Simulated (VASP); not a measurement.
# BaNd (P-6m2) in VASP: single point with PBE

Aim: the single point of BaNd with PBE.

All numbers are computed with VASP 6.6.1; they aren't measurements. Logs are shortened: lines on timing, memory, paths and dates and some standing lists are left out, and cuts for length are marked.

## Step 1: The structure

The structure is hexagonal, space group P-6m2 (No. 187). Conventional cell: a = 3.963 Å, b = 3.963 Å, c = 6.584 Å, α = 90.00°, β = 90.00°, γ = 120.00°. Nd (site symmetry -6m2) is surrounded by 6 Nd at 3.96 Å and 6 Ba at 4.01 Å. Ba (site symmetry -6m2) is surrounded by 6 Ba at 3.96 Å and 6 Nd at 4.01 Å.

The cell comes from a database or a generator and needn't be the stable form of this composition.

## Step 2: Single point, PBE, collinear spin, ferromagnetic start

The input, run.py:

```python
from ase.calculators.vasp import Vasp
from ase.dft.bandgap import bandgap
from ase.spacegroup import crystal

atoms = crystal(
    ['Nd', 'Ba'],
    basis=[[0.6666666667, 0.3333333333, 0.0], [0.0, 0.0, 0.5]],
    spacegroup=187,
    setting=1,
    cellpar=[3.96331794, 3.96331794, 6.583923, 90.0, 90.0, 120.0],
    primitive_cell=True,
)
atoms.set_initial_magnetic_moments([3.0, 0.0])
calc = Vasp(
    directory='calc',
    xc='pbe',
    pp='PBE',
    setups='minimal',
    prec='Accurate',
    encut=500,
    ediff=1e-06,
    ismear=0,
    sigma=0.02,
    lreal=False,
    lasph=True,
    nelm=150,
    algo='Normal',
    isif=2,
    lwave=False,
    lcharg=False,
    ispin=2,
    lorbit=11,
    lmaxmix=6,
    kpts=[8, 8, 4],
    gamma=True,
    nbands=23,
)
atoms.calc = calc

print('energy (eV):', atoms.get_potential_energy())
print('free energy (eV):', atoms.get_potential_energy(force_consistent=True))
print('forces (eV/A):')
print(atoms.get_forces())
print('stress (eV/A^3, Voigt):', atoms.get_stress())
print('Fermi level (eV):', calc.get_fermi_level())
print('moment (muB):', atoms.get_magnetic_moment())
print('site moments (muB):', atoms.get_magnetic_moments())
gap, top, bottom = bandgap(calc)
print('band gap (eV):', gap, 'from (spin, k, band)', top, 'to', bottom)
```

Potentials or basis: VASP PAW PBE potentials, release 64 (Nd, Ba_sv).

Launch:

```console
python run.py
```

What it wrote:

```text
energy (eV): -8.00193636
free energy (eV): -8.00240154
forces (eV/A):
[[ 0.  0.  0.]
 [-0.  0.  0.]]
stress (eV/A^3, Voigt): [-0.00697424 -0.00697424 -0.00641349  0.         -0.         -0.        ]
Fermi level (eV): 3.13867767
moment (muB): 3.9800861
site moments (muB): [ 3.389 -0.01 ]
band gap (eV): 0.0 from (spin, k, band) (None, None, None) to (None, None, None)
```

OUTCAR:

```text
ENCUT = 500.000000
   EDIFF = 1.00e-06
   GGA = PE
   PREC = Accurate
   ISIF = 2
   ISMEAR = 0
   ISPIN = 2
   LORBIT = 11
   NELM = 150
   LASPH = .TRUE.
   LREAL = .FALSE.

 ion  position               nearest neighbor table
   1  0.667  0.333  0.000-   2 4.01   2 4.01   2 4.01   2 4.01   2 4.01   2 4.01
   2  0.000  0.000  0.500-   1 4.01   1 4.01   1 4.01   1 4.01   1 4.01   1 4.01

  LATTYP: Found a hexagonal cell.
 ALAT       =     3.9633179400
 C/A-ratio  =     1.6612149466

  Lattice vectors:

 A1 = (   3.9633179400,   0.0000000000,   0.0000000000)
 A2 = (  -1.9816589700,   3.4323340193,   0.0000000000)
 A3 = (   0.0000000000,   0.0000000000,   6.5839230000)

Analysis of symmetry for initial positions (statically):
=====================================================================
 Subroutine PRICEL returns:
 Original cell was already a primitive cell.

 Routine SETGRP: Setting up the symmetry group for a
 hexagonal supercell.

 Subroutine GETGRP returns: Found 12 space group operations
 (whereof 12 operations were pure point group operations)
 out of a pool of 24 trial point group operations.

The static configuration has the point symmetry D_3h.

Analysis of symmetry for dynamics (positions and initial velocities):
=====================================================================
 Subroutine PRICEL returns:
 Original cell was already a primitive cell.

 Routine SETGRP: Setting up the symmetry group for a
 hexagonal supercell.

 Subroutine GETGRP returns: Found 12 space group operations
 (whereof 12 operations were pure point group operations)
 out of a pool of 24 trial point group operations.

The dynamic configuration has the point symmetry D_3h.

Analysis of structural, dynamic, and magnetic symmetry:
=====================================================================
 Subroutine PRICEL returns:
 Original cell was already a primitive cell.

 Routine SETGRP: Setting up the symmetry group for a
 hexagonal supercell.

 Subroutine GETGRP returns: Found 12 space group operations
 (whereof 12 operations were pure point group operations)
 out of a pool of 24 trial point group operations.

The overall configuration has the point symmetry D_3h.

 Subroutine INISYM returns: Found 12 space group operations
 (whereof 12 operations are pure point group operations),
 and found     1 'primitive' translations

----------------------------------------------------------------------------------------

                                     Primitive cell

  volume of cell :      89.5639

  direct lattice vectors                    reciprocal lattice vectors
     3.963317940  0.000000000  0.000000000     0.252313848  0.145673468  0.000000000
    -1.981658970  3.432334019  0.000000000     0.000000000  0.291346936  0.000000000
     0.000000000  0.000000000  6.583923000     0.000000000  0.000000000  0.151885130

  length of vectors
     3.963317940  3.963317940  6.583923000     0.291346936  0.291346936  0.151885130

  position of ions in fractional coordinates (direct lattice)
     0.666666667  0.333333333  0.000000000
     0.000000000  0.000000000  0.500000000

  ion indices of the primitive-cell ions
   primitive index   ion index
                 1           1
                 2           2

----------------------------------------------------------------------------------------

 KPOINTS: KPOINTS created by Atomic Simulation Env

Automatic generation of k-mesh.
 Grid dimensions read from file:
 generate k-points for:    8    8    4

 Generating k-lattice:

  Cartesian coordinates                     Fractional coordinates (reciprocal lattice)
     0.031539231  0.018209184  0.000000000     0.125000000 -0.000000000  0.000000000
     0.000000000  0.036418367  0.000000000     0.000000000  0.125000000  0.000000000
     0.000000000  0.000000000  0.037971282     0.000000000  0.000000000  0.250000000

  Length of vectors
     0.036418367  0.036418367  0.037971282

  Shift w.r.t. Gamma in fractional coordinates (k-lattice)
     0.000000000  0.000000000  0.000000000

 Subroutine IBZKPT returns following result:
 ===========================================

 Found     30 irreducible k-points:

 Following reciprocal coordinates:
            Coordinates               Weight
  0.000000  0.000000  0.000000      1.000000
  0.125000  0.000000  0.000000      6.000000
  0.250000  0.000000  0.000000      6.000000
  0.375000  0.000000  0.000000      6.000000
  0.500000  0.000000  0.000000      3.000000
  0.125000  0.125000  0.000000      6.000000
[... 16 lines left out ...]
  0.250000  0.000000  0.500000      6.000000
  0.375000  0.000000  0.500000      6.000000
 [... further k-points ...]
   k-points           NKPTS =     30   k-points in BZ     NKDIM =     30   number of bands    NBANDS=     23
   number of dos      NEDOS =    301   number of ions     NIONS =      2
   total plane-waves  NPLWV =  43200
   dimension x,y,z NGX =    30 NGY =   30 NGZ =   48
   dimension x,y,z NGXF=    60 NGYF=   60 NGZF=   96
   ions per type =               1   1
   NGX,Y,Z   is equivalent  to a cutoff of  12.58, 12.58, 12.12 a.u.
   NGXF,Y,Z  is equivalent  to a cutoff of  25.17, 25.17, 24.24 a.u.
 SYSTEM =  unknown system
   PREC   = accura    normal or accurate (medium, high low for compatibility)
   ISTART =      0    job   : 0-new  1-cont  2-samecut
   ICHARG =      2    charge: 1-file 2-atom 10-const
   ISPIN  =      2    spin polarized calculation?
   LNONCOLLINEAR =      F non collinear calculations
   LSORBIT =      F    spin-orbit coupling
   LASPH  =      T    aspherical Exc in radial PAW
   ENCUT  =  500.0 eV  36.75 Ry    6.06 a.u.   7.23  7.23 12.00*2*pi/ulx,y,z
   NELM   =    150;   NELMIN=  2; NELMDL= -5     # of ELM steps
   EDIFF  = 0.1E-05   stopping-criterion for ELM
   LREAL  =      F    real-space projection
   EDIFFG = 0.1E-04   stopping-criterion for IOM
   NSW    =      0    number of steps for IOM
   IBRION =     -1    ionic relax: 0-MD 1-quasi-New 2-CG
   NFREE  =      0    steps in history (QN), initial steepest desc. (CG)
   ISIF   =      2    stress and relaxation
   ISYM   =      2    0-nonsym 1-usesym 2-fastsym
   POTIM  = 0.5000    time-step for ionic-motion
   TEBEG  =    0.0;   TEEND  =   0.0 temperature during run
   PSTRESS=    0.0 pullay stress
   NELECT =      24.0000    total number of electrons
   NUPDOWN=      -1.0000    fix difference up-down
   EMIN   =  10.00;   EMAX   =-10.00  energy-range for DOS
   EFERMI =   0.00;   METHOD = LEGACY
   ISMEAR =     0;   SIGMA  =   0.02  broadening in eV -4-tet -1-fermi 0-gaus
   EFERMI_NEDOS =   21; number of points for ismear=-14 and -15
   IALGO  =     38    algorithm
   IMIX   =      4    mixing-type and parameters
     AMIX     =   0.40;   BMIX     =  1.00
     AMIX_MAG =   1.60;   BMIX_MAG =  1.00
  volume/ion in A,a.u.               =      44.78       302.20
  Fermi-wavevector in a.u.,A,eV,Ry     =   1.055442  1.994495 15.156303  1.113957
  Thomas-Fermi vector in A             =   2.190640
   LORBIT       =     11    0 simple, 1 ext, 2 COOP (PROOUT), +10 PAW based schemes
   GGA     = PE    functional components
   LHFCALC =     F    Hartree Fock is set to
   AEXX    =    0.0000 exact exchange contribution
   IVDW    =     0    specifies the selected vdW correction
   LEPSILON=     F    determine dielectric tensor
   LRPA    =     F    only Hartree local field effects (RPA)
 spin polarized calculation
 Gauss-broadening in eV      SIGMA  =   0.02
  energy-cutoff  :      500.00
  volume of cell :       89.56
 maximum number of plane-waves:      2289
 NGX is ok and might be reduce to    30
   NGX = 15   NGY = 15   NGZ = 25

 number of electron      23.9999999 magnetization       3.9800861

 Free energy of the ion-electron system (eV)
  ---------------------------------------------------
  ext. energy  EPLUGINS =         0.00000000
  ---------------------------------------------------
  free energy    TOTEN  =        -8.00240154 eV

  energy without entropy =       -8.00147117  energy(sigma->0) =       -8.00193636

 E-fermi :   3.1387     XC(G=0):  -8.6688

 val. band max:        3.1272126517   @ k =   0.3750   0.1250   0.0000
 cond. band min:       3.1547155371   @ k =   0.2500   0.2500   0.0000
 fundamental gap:      0.0275028854
 Fermi energy:         3.1386776689

 spin component 1

 k-point     1 :       0.0000    0.0000    0.0000
  band No.  band energies     occupation
      1     -34.3801      1.00000
      2     -25.1988      1.00000
      3     -15.7705      1.00000
      4     -15.4256      1.00000
      5     -15.4256      1.00000
      6     -10.4494      1.00000
[... 613 lines left out ...]
     22       5.6234      0.00000
     23       6.4095      0.00000

 [... further k-points ...]

 spin component 2

 k-point     1 :       0.0000    0.0000    0.0000
  band No.  band energies     occupation
      1     -32.7314      1.00000
      2     -25.2056      1.00000
      3     -14.5634      1.00000
      4     -14.1255      1.00000
      5     -14.1255      1.00000
      6     -10.4165      1.00000
[... 613 lines left out ...]
     22       6.3034      0.00000
     23       6.7404      0.00000

 [... further k-points ...]

------------------------ aborting loop because EDIFF is reached ----------------------------------------

  FORCE on cell =-STRESS in cart. coord.  units (eV):
  Direction    XX          YY          ZZ          XY          YZ          ZX
  --------------------------------------------------------------------------------------
  -------------------------------------------------------------------------------------
  Total        0.6246404      0.6246404      0.5744173      0.0000000     -0.0000000      0.0000000
  in kB       11.1739695     11.1739695     10.2755458      0.0000000     -0.0000000      0.0000000
  external PRESSURE =      10.8744949 kB  Pullay stress =       0.0000000 kB

 VOLUME and BASIS-vectors are now :
 -----------------------------------------------------------------------------
  energy-cutoff  :      500.00
  volume of cell :       89.56
      direct lattice vectors                 reciprocal lattice vectors
     3.963317940  0.000000000  0.000000000     0.252313848  0.145673468  0.000000000
    -1.981658970  3.432334019  0.000000000     0.000000000  0.291346936  0.000000000
     0.000000000  0.000000000  6.583923000     0.000000000  0.000000000  0.151885130

 POSITION                                       TOTAL-FORCE (eV/Angst)
 -----------------------------------------------------------------------------------
      1.98166      1.14411      0.00000         0.000000      0.000000      0.000000
      0.00000      0.00000      3.29196        -0.000000      0.000000      0.000000
 -----------------------------------------------------------------------------------
    total drift:                               -0.000000      0.000000      0.000000

  FREE ENERGIE OF THE ION-ELECTRON SYSTEM (eV)
  ---------------------------------------------------
  free  energy   TOTEN  =        -8.0024015438 eV

  energy  without entropy=       -8.0014711737  energy(sigma->0) =       -8.00193636

 total charge

# of ion       s       p       d       f       tot
--------------------------------------------------
    1        2.025   5.428   0.397   3.391  11.241
    2        2.082   5.512   0.429   0.000   8.023
--------------------------------------------------
tot          4.107  10.940   0.826   3.391  19.264

 magnetization (x)

# of ion       s       p       d       f       tot
--------------------------------------------------
    1       -0.008  -0.110   0.128   3.380   3.389
    2       -0.002   0.004  -0.012   0.000  -0.010
--------------------------------------------------
tot         -0.011  -0.106   0.116   3.380   3.379
```

INCAR:

```text
ENCUT = 500.000000
SIGMA = 0.020000
EDIFF = 1.00e-06
ALGO = Normal
GGA = PE
PREC = Accurate
ISIF = 2
ISMEAR = 0
ISPIN = 2
LMAXMIX = 6
LORBIT = 11
NBANDS = 23
NELM = 150
LASPH = .TRUE.
LCHARG = .FALSE.
LWAVE = .FALSE.
LREAL = .FALSE.
MAGMOM = 1*3.0000 1*0.0000
```

It took 2.8 min on 1 thread of Intel Xeon 6975P-C (Granite Rapids), shared host; peak memory 0.3 GiB.

What came out:

- Free energy: -8.0024 eV
- Pressure: 1.1 GPa
- Band gap on the k mesh: none (metal or under the smearing width)
- Net moment: 3.98 μB per cell
- Site moments: Nd +3.39; Ba -0.01 μB
- Valence electrons inside the program's atomic spheres: Nd 11.24; Ba 8.02

Levels at points of the mesh, in eV from the Fermi level:
Spin up:
```
           k point  band 11  band 12  band 13  band 14  band 15  band 16  band 17  band 18
(0.00, 0.00, 0.00)    -0.62    -0.39    -0.12    -0.12     0.59     0.59     0.83     1.55
(0.50, 0.00, 0.00)    -0.76    -0.52    -0.20    -0.12    -0.03     0.49     0.57     0.65
(0.00, 0.00, 0.50)    -0.68    -0.40    -0.11    -0.11     0.61     0.61     0.79     0.83
(0.50, 0.00, 0.50)    -0.57    -0.22    -0.21    -0.07    -0.03     0.35     0.50     0.55
```
Spin down:
```tsv
k point	band 6	band 7	band 8	band 9	band 10	band 11	band 12	band 13	band 14	band 15
(0.00, 0.00, 0.00)	-13.56	-13.09	-13.09	-3.09	-1.13	1.75	1.84	1.91	1.91	2.23
(0.50, 0.00, 0.00)	-14.12	-13.43	-13.32	-0.83	-0.60	-0.45	1.16	1.73	1.97	1.98
(0.00, 0.00, 0.50)	-13.63	-13.09	-13.09	-1.97	-1.75	1.09	1.18	2.04	2.04	2.06
(0.50, 0.00, 0.50)	-14.10	-13.42	-13.33	-1.13	-0.92	0.41	0.45	1.97	1.99	2.06
```

Caveat: the magnetic or orbital state may not be the lowest; spin-orbit coupling is left out, which moves the levels of the heavy elements; without U or exact exchange the f levels are misplaced, which can close gaps and shift moments and volumes. The state reached can hang on the start; a lower one may exist.
